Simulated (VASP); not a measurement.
A run of VASP 6.6.1 is set up as follows.

The input INCAR:

```
PREC     = Accurate       # precision mode
ENCUT    = 520            # plane-wave cutoff, eV
EDIFF    = 1E-7           # SCF threshold, eV
ISMEAR   = -1             # smearing method
SIGMA    = 0.05           # smearing width, eV
LREAL    = Auto         
LASPH    = True           # aspherical terms in the spheres
NELM     = 100            # most SCF steps
ALGO     = Normal         # electronic algorithm
ISIF     = 2              # what is computed and relaxed
LWAVE    = False          # write WAVECAR
LCHARG   = False          # write CHGCAR
GGA      = PE             # functional
NBANDS   = 100            # bands
NELECT   = 168.0
```

The input KPOINTS:

```
regular mesh
0
Gamma
  1 1 1
```

The input POSCAR:

```
Cs11Br8O2
1.0
    6.8834980000      3.9741890000      5.8311960000
   -6.8834980000      3.9741890000      5.8311960000
    0.0000000000     -7.9483790000      5.8311960000
Cs Br O
11 8 2
Direct
    0.0801014009      0.7035634837      0.9222801736
    0.4528521297      0.5442300890      0.7896695900
    0.2090159884      0.5561795962      0.4380052682
    0.0735844209      0.9539652970      0.2571438510
    0.4353135414      0.1935905104      0.5602002074
    0.5747438902      0.7751361908      0.4558386772
    0.7738095267      0.4383260269      0.5755080104
    0.9252157929      0.0449801917      0.7238132718
    0.5623547594      0.4364885211      0.2271144818
    0.7177874251      0.9373269674      0.0822478913
    0.9416828437      0.2825993371      0.0766859225
    0.1463038993      0.3648555717      0.7449121823
    0.2634761839      0.8530020326      0.6234221401
    0.6322901937      0.2551418311      0.8498616625
    0.7483903508      0.7448601689      0.7714478373
    0.2612747453      0.2461370930      0.2537184684
    0.3764994761      0.7199730996      0.1207905724
    0.7353467713      0.1430461707      0.3657600585
    0.9022360152      0.6347702587      0.2527123362
   -0.0294488271      0.0104727361     -0.0150992513
    0.5230112373      0.4944356497      0.5067858775
```

Potentials or basis: VASP PAW PBE potentials, release 64 (Cs_sv, Br, O).

Launch:

```sh
$ cat potpaw_PBE.64/Cs_sv/POTCAR potpaw_PBE.64/Br/POTCAR potpaw_PBE.64/O/POTCAR > POTCAR
$ mpirun -np 1 vasp_gam > vasp.out
```

(1) Predict the band gap on the k mesh.

(2) Predict the largest force.

Results:

(1) 1.49 eV, direct.

(2) 0.728 eV/Å.

Caveat: the cell carries a net charge on a neutralising background, which shifts energy and pressure; the cell is charged against a uniform background, so pressure and absolute levels hang on convention; spin-orbit coupling is left out, which moves the levels of the heavy elements.

The PBE single point behind this (21 atoms in its input) needed 2.8 min of wall time on one MPI rank of AMD EPYC 9R14 (Zen 4). The host was shared, so the time is rough.
